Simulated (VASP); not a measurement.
# ZrZn (Pm-3m) in VASP: a series of runs

ZrZn is run at these levels: PBEsol; tasks: single point.

Everything below comes from runs of VASP 6.6.1. Logs are shortened: lines on timing, memory, paths and dates and some standing lists are left out, and cuts for length are marked.

## (1) The cell of the first run

Symmetry: Pm-3m, No. 221, cubic system. The conventional cell has a = 3.279 Å, b = 3.279 Å, c = 3.279 Å, α = 90.00°, β = 90.00°, γ = 90.00°. Within 3.7 Å of Zr (site symmetry m-3m) lie 8 Zn at 2.84 Å and 6 Zr at 3.28 Å. Zn (site symmetry m-3m) has 8 Zr at 2.84 Å and 6 Zn at 3.28 Å within 3.7 Å.

## (2) Single point, PBEsol

INCAR

```
SYSTEM = ZrZn
PREC = Accurate ; ENCUT = 520
EDIFF = 1E-6 ; ISMEAR = -1
SIGMA = 0.1 ; LREAL = .FALSE.
LASPH = .TRUE. ; NELM = 100
ALGO = Normal ; ISIF = 2
LWAVE = .FALSE. ; LCHARG = .TRUE.
GGA = PS ; LELF = .TRUE.
LVHAR = .TRUE. ; NBANDS = 19
```

KPOINTS

```
Automatic mesh
0
G
  7 7 7
  0 0 0
```

POSCAR

```
ZrZn
1.0
    3.2794467018      0.0000000000      0.0000000000
    0.0000000000      3.2794467018      0.0000000000
    0.0000000000      0.0000000000      3.2794467018
Zr Zn
1 1
Direct
    0.5000000000      0.5000000000      0.5000000000
    0.0000000000      0.0000000000      0.0000000000
```

Potentials or basis: VASP PAW PBE potentials, release 64 (Zr_sv, Zn).

Launch:

```bash
$ cat potpaw_PBE.64/Zr_sv/POTCAR potpaw_PBE.64/Zn/POTCAR > POTCAR
$ mpirun -np 1 vasp_std > vasp.out
```

OUTCAR:

```text
SYSTEM = ZrZn
   PREC = Accurate
   ENCUT = 520
   EDIFF = 1E-6
   ISMEAR = -1
   LREAL = .FALSE.
   LASPH = .TRUE.
   NELM = 100
   ISIF = 2
   GGA = PS

 ion  position               nearest neighbor table
   1  0.500  0.500  0.500-   2 2.84   2 2.84   2 2.84   2 2.84   2 2.84   2 2.84   2 2.84   2 2.84

   2  0.000  0.000  0.000-   1 2.84   1 2.84   1 2.84   1 2.84   1 2.84   1 2.84   1 2.84   1 2.84

  LATTYP: Found a simple cubic cell.
 ALAT       =     3.2794467018

  Lattice vectors:

 A1 = (   3.2794467018,   0.0000000000,   0.0000000000)
 A2 = (   0.0000000000,   3.2794467018,   0.0000000000)
 A3 = (   0.0000000000,   0.0000000000,   3.2794467018)

Analysis of symmetry for initial positions (statically):
=====================================================================
 Subroutine PRICEL returns:
 Original cell was already a primitive cell.

 Routine SETGRP: Setting up the symmetry group for a
 simple cubic supercell.

 Subroutine GETGRP returns: Found 48 space group operations
 (whereof 48 operations were pure point group operations)
 out of a pool of 48 trial point group operations.

The static configuration has the point symmetry O_h .

Analysis of symmetry for dynamics (positions and initial velocities):
=====================================================================
 Subroutine PRICEL returns:
 Original cell was already a primitive cell.

 Routine SETGRP: Setting up the symmetry group for a
 simple cubic supercell.

 Subroutine GETGRP returns: Found 48 space group operations
 (whereof 48 operations were pure point group operations)
 out of a pool of 48 trial point group operations.

The dynamic configuration has the point symmetry O_h .

 Subroutine INISYM returns: Found 48 space group operations
 (whereof 48 operations are pure point group operations),
 and found     1 'primitive' translations

----------------------------------------------------------------------------------------

                                     Primitive cell

  volume of cell :      35.2697

  direct lattice vectors                    reciprocal lattice vectors
     3.279446702  0.000000000  0.000000000     0.304929487  0.000000000  0.000000000
     0.000000000  3.279446702  0.000000000     0.000000000  0.304929487  0.000000000
     0.000000000  0.000000000  3.279446702     0.000000000  0.000000000  0.304929487

  length of vectors
     3.279446702  3.279446702  3.279446702     0.304929487  0.304929487  0.304929487

  position of ions in fractional coordinates (direct lattice)
     0.500000000  0.500000000  0.500000000
     0.000000000  0.000000000  0.000000000

  ion indices of the primitive-cell ions
   primitive index   ion index
                 1           1
                 2           2

----------------------------------------------------------------------------------------

 KPOINTS: Automatic mesh

Automatic generation of k-mesh.
 Grid dimensions read from file:
 generate k-points for:    7    7    7

 Generating k-lattice:

  Cartesian coordinates                     Fractional coordinates (reciprocal lattice)
     0.043561355  0.000000000  0.000000000     0.142857143  0.000000000  0.000000000
     0.000000000  0.043561355  0.000000000     0.000000000  0.142857143  0.000000000
     0.000000000  0.000000000  0.043561355     0.000000000  0.000000000  0.142857143

  Length of vectors
     0.043561355  0.043561355  0.043561355

  Shift w.r.t. Gamma in fractional coordinates (k-lattice)
     0.000000000  0.000000000  0.000000000

 Subroutine IBZKPT returns following result:
 ===========================================

 Found     20 irreducible k-points:

 Following reciprocal coordinates:
            Coordinates               Weight
  0.000000  0.000000  0.000000      1.000000
  0.142857  0.000000  0.000000      6.000000
  0.285714  0.000000  0.000000      6.000000
  0.428571  0.000000  0.000000      6.000000
  0.142857  0.142857  0.000000     12.000000
  0.285714  0.142857  0.000000     24.000000
[... 12 lines left out ...]
  0.428571  0.428571  0.285714     24.000000
  0.428571  0.428571  0.428571      8.000000
   k-points           NKPTS =     20   k-points in BZ     NKDIM =     20   number of bands    NBANDS=     19
   number of dos      NEDOS =    301   number of ions     NIONS =      2
   total plane-waves  NPLWV =  13824
   dimension x,y,z NGX =    24 NGY =   24 NGZ =   24
   dimension x,y,z NGXF=    48 NGYF=   48 NGZF=   48
   ions per type =               1   1
   NGX,Y,Z   is equivalent  to a cutoff of  12.17, 12.17, 12.17 a.u.
   NGXF,Y,Z  is equivalent  to a cutoff of  24.33, 24.33, 24.33 a.u.
 SYSTEM =  ZrZn
   PREC   = accura    normal or accurate (medium, high low for compatibility)
   ISTART =      0    job   : 0-new  1-cont  2-samecut
   ICHARG =      2    charge: 1-file 2-atom 10-const
   ISPIN  =      1    spin polarized calculation?
   LNONCOLLINEAR =      F non collinear calculations
   LSORBIT =      F    spin-orbit coupling
   LASPH  =      T    aspherical Exc in radial PAW
   ENCUT  =  520.0 eV  38.22 Ry    6.18 a.u.   6.10  6.10  6.10*2*pi/ulx,y,z
   NELM   =    100;   NELMIN=  2; NELMDL= -5     # of ELM steps
   EDIFF  = 0.1E-05   stopping-criterion for ELM
   LREAL  =      F    real-space projection
   EDIFFG = 0.1E-04   stopping-criterion for IOM
   NSW    =      0    number of steps for IOM
   IBRION =     -1    ionic relax: 0-MD 1-quasi-New 2-CG
   NFREE  =      0    steps in history (QN), initial steepest desc. (CG)
   ISIF   =      2    stress and relaxation
   ISYM   =      2    0-nonsym 1-usesym 2-fastsym
   POTIM  = 0.5000    time-step for ionic-motion
   TEBEG  =    0.0;   TEEND  =   0.0 temperature during run
   PSTRESS=    0.0 pullay stress
   NELECT =      24.0000    total number of electrons
   NUPDOWN=      -1.0000    fix difference up-down
   EMIN   =  10.00;   EMAX   =-10.00  energy-range for DOS
   EFERMI =   0.00;   METHOD = LEGACY
   ISMEAR =    -1;   SIGMA  =   0.10  broadening in eV -4-tet -1-fermi 0-gaus
   EFERMI_NEDOS =   21; number of points for ismear=-14 and -15
   IALGO  =     38    algorithm
   IMIX   =      4    mixing-type and parameters
     AMIX     =   0.40;   BMIX     =  1.00
     AMIX_MAG =   1.60;   BMIX_MAG =  1.00
  volume/ion in A,a.u.               =      17.63       119.01
  Fermi-wavevector in a.u.,A,eV,Ry     =   1.439941  2.721094 28.210725  2.073430
  Thomas-Fermi vector in A             =   2.558740
   LORBIT       =      0    0 simple, 1 ext, 2 COOP (PROOUT), +10 PAW based schemes
   GGA     = PS    functional components
   LHFCALC =     F    Hartree Fock is set to
   AEXX    =    0.0000 exact exchange contribution
   IVDW    =     0    specifies the selected vdW correction
   LEPSILON=     F    determine dielectric tensor
   LRPA    =     F    only Hartree local field effects (RPA)
 non-spin polarized calculation
  energy-cutoff  :      520.00
  volume of cell :       35.27
 maximum number of plane-waves:       969
   NGX = 13   NGY = 13   NGZ = 13

 number of electron      23.9999979 magnetization

 Free energy of the ion-electron system (eV)
  ---------------------------------------------------
  ext. energy  EPLUGINS =         0.00000000
  ---------------------------------------------------
  free energy    TOTEN  =       -11.27716772 eV

  energy without entropy =      -11.25161740  energy(sigma->0) =      -11.26439256

 E-fermi :   7.1726     XC(G=0): -11.8444

 val. band max:        7.0402976166   @ k =   0.4286   0.2857   0.0000
 cond. band min:       7.2944599305   @ k =   0.4286   0.1429   0.1429
 fundamental gap:      0.2541623139
 Fermi energy:         7.1726397647

 k-point     1 :       0.0000    0.0000    0.0000
  band No.  band energies     occupation
      1     -41.5282      2.00000
      2     -19.4042      2.00000
      3     -19.4042      2.00000
      4     -19.4042      2.00000
      5      -0.9593      2.00000
      6      -0.2886      2.00000
[... 11 lines left out ...]
     18      12.8200      0.00000
     19      19.1617      0.00000

 k-point     2 :       0.1429    0.0000    0.0000
  band No.  band energies     occupation
      1     -41.5210      2.00000
      2     -19.4947      2.00000
      3     -19.3968      2.00000
      4     -19.3968      2.00000
      5      -0.6006      2.00000
      6      -0.2589      2.00000
[... 11 lines left out ...]
     18      14.1028      0.00000
     19      19.1961      0.00000

 k-point     3 :       0.2857    0.0000    0.0000
  band No.  band energies     occupation
      1     -41.5049      2.00000
      2     -19.6927      2.00000
      3     -19.3800      2.00000
      4     -19.3800      2.00000
      5      -0.1914      2.00000
      6      -0.1081      2.00000
[... 11 lines left out ...]
     18      16.1641      0.00000
     19      17.2906      0.00000

 k-point     4 :       0.4286    0.0000    0.0000
  band No.  band energies     occupation
      1     -41.4918      2.00000
      2     -19.8465      2.00000
      3     -19.3665      2.00000
      4     -19.3665      2.00000
      5      -0.1366      2.00000
      6       0.0053      2.00000
[... 11 lines left out ...]
     18      18.4191      0.00000
     19      18.4200      0.00000

 k-point     5 :       0.1429    0.1429    0.0000
  band No.  band energies     occupation
      1     -41.5139      2.00000
      2     -19.4920      2.00000
      3     -19.4798      2.00000
      4     -19.3892      2.00000
      5      -0.3124      2.00000
      6      -0.2034      2.00000
[... 11 lines left out ...]
     18      15.0170      0.00000
     19      19.0033      0.00000
[... 246 lines left out ...]
      2     -19.6332      2.00000
      3     -19.6156      2.00000
      4     -19.6156      2.00000
      5      -0.1033      2.00000
      6      -0.0289      2.00000
[... 11 lines left out ...]
     18      14.9676      0.00000
     19      17.8976      0.00000

 k-point    18 :       0.4286    0.2857    0.2857
  band No.  band energies     occupation
      1     -41.4475      2.00000
      2     -19.7646      2.00000
      3     -19.6066      2.00000
      4     -19.5986      2.00000
      5      -0.1524      2.00000
      6      -0.0508      2.00000
[... 11 lines left out ...]
     18      16.6760      0.00000
     19      17.5635      0.00000

 k-point    19 :       0.4286    0.4286    0.2857
  band No.  band energies     occupation
      1     -41.4352      2.00000
      2     -19.7446      2.00000
      3     -19.7423      2.00000
      4     -19.5851      2.00000
      5      -0.1479      2.00000
      6      -0.0672      2.00000
[... 11 lines left out ...]
     18      15.6477      0.00000
     19      17.5348      0.00000

 k-point    20 :       0.4286    0.4286    0.4286
  band No.  band energies     occupation
      1     -41.4230      2.00000
      2     -19.7260      2.00000
      3     -19.7237      2.00000
      4     -19.7237      2.00000
      5      -0.0952      2.00000
      6      -0.0612      2.00000
[... 11 lines left out ...]
     18      14.3206      0.00000
     19      17.9388      0.00000

------------------------ aborting loop because EDIFF is reached ----------------------------------------

  FORCE on cell =-STRESS in cart. coord.  units (eV):
  Direction    XX          YY          ZZ          XY          YZ          ZX
  --------------------------------------------------------------------------------------
  -------------------------------------------------------------------------------------
  Total        0.3608889      0.3608889      0.3608889     -0.0000000     -0.0000000      0.0000000
  in kB       16.3939024     16.3939024     16.3939024     -0.0000000     -0.0000000      0.0000000
  external PRESSURE =      16.3939024 kB  Pullay stress =       0.0000000 kB

 VOLUME and BASIS-vectors are now :
 -----------------------------------------------------------------------------
  energy-cutoff  :      520.00
  volume of cell :       35.27
      direct lattice vectors                 reciprocal lattice vectors
     3.279446702  0.000000000  0.000000000     0.304929487  0.000000000  0.000000000
     0.000000000  3.279446702  0.000000000     0.000000000  0.304929487  0.000000000
     0.000000000  0.000000000  3.279446702     0.000000000  0.000000000  0.304929487

 POSITION                                       TOTAL-FORCE (eV/Angst)
 -----------------------------------------------------------------------------------
      1.63972      1.63972      1.63972         0.000000      0.000000      0.000000
      0.00000      0.00000      0.00000         0.000000      0.000000      0.000000
 -----------------------------------------------------------------------------------
    total drift:                                0.000000      0.000000     -0.000000

  FREE ENERGIE OF THE ION-ELECTRON SYSTEM (eV)
  ---------------------------------------------------
  free  energy   TOTEN  =       -11.2771677230 eV

  energy  without entropy=      -11.2516173958  energy(sigma->0) =      -11.26439256
```

Wall time 6.5 s (1 thread of Intel Xeon Platinum 8375C at 2.90GHz (Ice Lake), shared host); peak memory 0.14 GiB.

Results:

```
Free energy : -11.2772 eV
Pressure    : 1.6 GPa
```

Caveat: the PAW data sets were made with another functional, which shifts forces and pressure a little.

## (3) Single point, PBEsol

This run uses another cell than the first one, of 18.19 Å³/atom.

INCAR

```
PREC = Accurate ; ENCUT = 520
EDIFF = 1E-6 ; ISMEAR = -1
SIGMA = 0.1 ; LREAL = False
LASPH = True ; NELM = 60
ALGO = Normal ; ISIF = 2
LWAVE = False ; LCHARG = False
GGA = PS ; NBANDS = 19
```

KPOINTS

```
regular mesh
0
Gamma
  7 7 7
```

POSCAR

```
ZrZn
1.0
    3.3136100636      0.0000000000      0.0000000000
    0.0000000000      3.3136100636      0.0000000000
    0.0000000000      0.0000000000      3.3136100636
Zr Zn
1 1
Direct
    0.5000000000      0.5000000000      0.5000000000
    0.0000000000      0.0000000000      0.0000000000
```

Potentials or basis: VASP PAW PBE potentials, release 64 (Zr_sv, Zn).

Launch:

```bash
$ cat potpaw_PBE.64/Zr_sv/POTCAR potpaw_PBE.64/Zn/POTCAR > POTCAR
$ mpirun -np 1 vasp_std > vasp.out
```

Wall time 11 s (1 thread of Intel Xeon Platinum 8375C at 2.90GHz (Ice Lake), shared host); peak memory 0.16 GiB.

The run converged. Its results:

```
Free energy : -11.2760 eV
Pressure    : -2.0 GPa
```

Levels at points of the mesh, in eV from the Fermi level:
```
           k point  band 10  band 11  band 12  band 13  band 14  band 15
(0.00, 0.00, 0.00)    -7.02    -0.93    -0.93     3.50     3.50     3.50
```

Caveat: the PAW data sets were made with another functional, which shifts forces and pressure a little.
